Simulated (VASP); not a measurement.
**What goes wrong when the modes of SnSb2Te4 are computed with a bad input**

Aim: see how common mistakes in a phonon run show up, on SnSb2Te4. The starting structure is a measured crystal structure from the Crystallography Open Database.

Calculated with VASP 6.6.1; Kohn-Sham DFT with plane waves and PAW; LDA.

## 1. Starting point

Symmetry: R-3m, No. 166, trigonal system. Conventional cell: a = 4.310 Å, b = 4.310 Å, c = 41.700 Å, α = 90.00°, β = 90.00°, γ = 120.00°. Nearest to Te lie 3 Sb at 3.23 Å and 3 Sn at 3.23 Å. Nearest to Te lie 3 Te at 3.03 Å and 3 Sb at 3.18 Å. Nearest to Sb lie 6 Te at 3.18 to 3.23 Å. Sn has 6 Te at 3.23 Å nearest. Farther neighbours and most contacts between anions are not listed.

Coordinates:

```
Te Sb Sn
1.0
     2.15500    3.73257    0.00000
    -2.15500    3.73257    0.00000
     0.00000   -2.48838   13.90000
Te Sb Sn
4 2 1
Direct
  0.71600 0.71600 0.14800
  0.28400 0.28400 0.85200
  0.85400 0.85400 0.56200
  0.14600 0.14600 0.43800
  0.56800 0.56800 0.70400
  0.43200 0.43200 0.29600
  0.00000 0.00000 0.00000
```

## 2. Reference modes

The cell comes from a relaxation at this level, not shown (214.64 Å³).

INCAR reads:

```
SYSTEM = SnSb2Te4
PREC = Accurate
ENCUT = 450
EDIFF = 1E-08
NELM = 100
ISMEAR = 0
SIGMA = 0.05
LREAL = .FALSE.
ALGO = Normal
GGA = CA
NBANDS = 31
LORBIT = 11
LWAVE = .FALSE.
LCHARG = .FALSE.
KPAR = 8
IBRION = 6
NFREE = 2
POTIM = 0.015
NSW = 1
ISIF = 2
```

POSCAR reads:

```
SnSb2Te4
1.0
    2.1483354741      3.7210261929      0.0000000000
   -2.1483354741      3.7210261929      0.0000000000
    0.0000000000     -2.4806841286     13.4248561367
Te Sb Sn
4 2 1
Direct
    0.7127625032      0.7127625032      0.1382875095
    0.2872374968      0.2872374968      0.8617124905
    0.8644465615      0.8644465615      0.5933396845
    0.1355534385      0.1355534385      0.4066603155
    0.5725949920      0.5725949920      0.7177849760
    0.4274050080      0.4274050080      0.2822150240
    0.0000000000      0.0000000000      0.0000000000
```

KPOINTS reads:

```
Automatic mesh
0
Gamma
8 8 8
0 0 0
```

PAW data sets: Te, Sb and Sn_d (LDA family, release 64).

Command:

```
$ mpirun -np 8 vasp_std
```

What it wrote:

```text
[banner, memory and clock lines left out]
running    8 mpi-ranks, on    1 nodes
 distrk:  each k-point on    1 cores,    8 groups
 distr:  one band on    1 cores,    1 groups

 POSCAR found type information on POSCAR TeSbSn
 POSCAR found :  3 types and       7 ions
|                                                                             |
|           W    W    AA    RRRRR   N    N  II  N    N   GGGG   !!!           |
|           W    W   A  A   R    R  NN   N  II  NN   N  G    G  !!!           |
|           W    W  A    A  R    R  N N  N  II  N N  N  G       !!!           |
|           W WW W  AAAAAA  RRRRR   N  N N  II  N  N N  G  GGG   !            |
|           WW  WW  A    A  R   R   N   NN  II  N   NN  G    G                |
|           W    W  A    A  R    R  N    N  II  N    N   GGGG   !!!           |
|                                                                             |
|     For optimal performance we recommend to set                             |
|       NCORE = 2 up to number-of-cores-per-socket                            |
|     NCORE specifies how many cores store one orbital (NPAR=cpu/NCORE).      |
|     This setting can greatly improve the performance of VASP for DFT.       |
|     The default, NCORE=1 might be grossly inefficient on modern             |
|     multi-core architectures or massively parallel machines. Do your        |
|     Unfortunately you need to use the default for GW and RPA                |
|     calculations (for HF NCORE is supported but not extensively tested      |
|     yet).                                                                   |
|                                                                             |

 LDA part: xc-table for (Slater(with rela. corr.)+CA(PZ))
 , standard interpolation
 POSCAR, INCAR and KPOINTS ok, starting setup
 FFT: planning ... GRIDC
 FFT: planning ... GRID_SOFT
 FFT: planning ... GRID
 WAVECAR not read
 entering main loop
       N       E                     dE             d eps       ncg     rms          rms(c)
DAV:   1     0.327102200508E+03    0.32710E+03   -0.16959E+04  4038   0.127E+03
DAV:   2     0.969781938729E+01   -0.31740E+03   -0.30435E+03  4447   0.285E+02
DAV:   3    -0.287041815180E+02   -0.38402E+02   -0.36391E+02  5023   0.106E+02
DAV:   4    -0.305950120312E+02   -0.18908E+01   -0.18536E+01  4977   0.250E+01
DAV:   5    -0.306707356765E+02   -0.75724E-01   -0.75612E-01  5875   0.530E+00    0.112E+01
DAV:   6    -0.304770092215E+02    0.19373E+00   -0.27624E-01  5133   0.295E+00    0.727E+00
DAV:   7    -0.304785901919E+02   -0.15810E-02   -0.29663E-01  4599   0.227E+00    0.971E-01
DAV:   8    -0.304657922634E+02    0.12798E-01   -0.33229E-02  4893   0.109E+00    0.752E-01
DAV:   9    -0.304645401363E+02    0.12521E-02   -0.96180E-03  4769   0.460E-01    0.471E-01
DAV:  10    -0.304646192500E+02   -0.79114E-04   -0.35035E-03  4994   0.221E-01    0.927E-02
DAV:  11    -0.304645954435E+02    0.23807E-04   -0.20707E-04  4765   0.816E-02    0.843E-02
DAV:  12    -0.304645947091E+02    0.73441E-06   -0.57576E-05  4929   0.394E-02    0.532E-02
DAV:  13    -0.304645935299E+02    0.11792E-05   -0.92965E-06  4638   0.140E-02    0.810E-03
DAV:  14    -0.304645938590E+02   -0.32909E-06   -0.38215E-06  5254   0.744E-03    0.863E-03
DAV:  15    -0.304645938135E+02    0.45469E-07   -0.10367E-06  4753   0.534E-03    0.317E-03
DAV:  16    -0.304645937836E+02    0.29896E-07   -0.13562E-07  4775   0.224E-03    0.918E-04
DAV:  17    -0.304645937858E+02   -0.22269E-08   -0.51415E-08  4439   0.112E-03
   1 F= -.30464594E+02 E0= -.30464570E+02  d E =-.475501E-04
[... from here on, the cycles between the ionic steps are left out ...]
   2 F= -.30464216E+02 E0= -.30464193E+02  d E =-.474907E-04
   3 F= -.30464216E+02 E0= -.30464193E+02  d E =-.474921E-04
   4 F= -.30464070E+02 E0= -.30464048E+02  d E =-.434885E-04
   5 F= -.30464120E+02 E0= -.30464095E+02  d E =-.496659E-04
   6 F= -.30464194E+02 E0= -.30464170E+02  d E =-.477552E-04
   7 F= -.30464194E+02 E0= -.30464170E+02  d E =-.477548E-04
   8 F= -.30463994E+02 E0= -.30463968E+02  d E =-.514627E-04
   9 F= -.30463948E+02 E0= -.30463927E+02  d E =-.416523E-04
  10 F= -.30464316E+02 E0= -.30464292E+02  d E =-.481560E-04
  11 F= -.30464316E+02 E0= -.30464292E+02  d E =-.481557E-04
  12 F= -.30463802E+02 E0= -.30463782E+02  d E =-.393344E-04
  13 F= -.30463747E+02 E0= -.30463722E+02  d E =-.491897E-04
  14 F= -.30464340E+02 E0= -.30464316E+02  d E =-.475881E-04
  15 F= -.30464340E+02 E0= -.30464316E+02  d E =-.475932E-04
  16 F= -.30464033E+02 E0= -.30464010E+02  d E =-.470046E-04
 Finite differences progress:
  Degree of freedom:   8/  8
  Displacement:        1/  2
  Total:              15/ 16
 bond charge predicted
       N       E                     dE             d eps       ncg     rms          rms(c)
DAV:   1    -0.304522213296E+02    0.11812E-01   -0.44632E+00  4886   0.733E+00    0.440E-01
DAV:   2    -0.304638780311E+02   -0.11657E-01   -0.12611E-01  5763   0.168E+00    0.158E-01
DAV:   3    -0.304640525088E+02   -0.17448E-03   -0.29315E-03  4353   0.311E-01    0.149E-01
DAV:   4    -0.304640488259E+02    0.36829E-05   -0.13728E-04  5628   0.697E-02    0.131E-01
DAV:   5    -0.304640398457E+02    0.89803E-05   -0.33857E-05  4522   0.249E-02    0.421E-02
DAV:   6    -0.304640353098E+02    0.45359E-05   -0.23925E-05  5568   0.380E-02    0.432E-02
DAV:   7    -0.304640343957E+02    0.91404E-06   -0.31234E-06  4640   0.878E-03    0.355E-02
DAV:   8    -0.304640342292E+02    0.16650E-06   -0.41206E-07  5203   0.287E-03    0.316E-02
DAV:   9    -0.304640339555E+02    0.27369E-06   -0.12133E-07  5521   0.246E-03    0.252E-02
DAV:  10    -0.304640332869E+02    0.66860E-06   -0.12855E-06  5905   0.540E-03    0.567E-03
DAV:  11    -0.304640333066E+02   -0.19655E-07   -0.36945E-07  4443   0.245E-03    0.320E-03
DAV:  12    -0.304640332989E+02    0.76775E-08   -0.78181E-09  3101   0.625E-04
  17 F= -.30464033E+02 E0= -.30464010E+02  d E =-.470023E-04
 Finite differences progress:
  Degree of freedom:   8/  8
  Displacement:        2/  2
  Total:              16/ 16
```

Wall time 11 min (8 MPI ranks of Intel Xeon 6975P-C (Granite Rapids), shared host); peak memory 15 GiB; 78 min of CPU time.

The logs omit lines about the potential files and the build; timing stands in the text.

(Continued in part 2 of 3.)

[Lines on the potential files, build, host, timing and source positions are cut from VASP's logs without a mark.]

[Logs are printed without paths, hosts, clocks, repeated set-up lines and the standing remarks that a program may print on its own settings, such as how far it seeks lower states.]

[Hosts, paths, dates, database ids (printed as entryN), source tags and the programs' standing remarks are cut or masked in the printed files.]
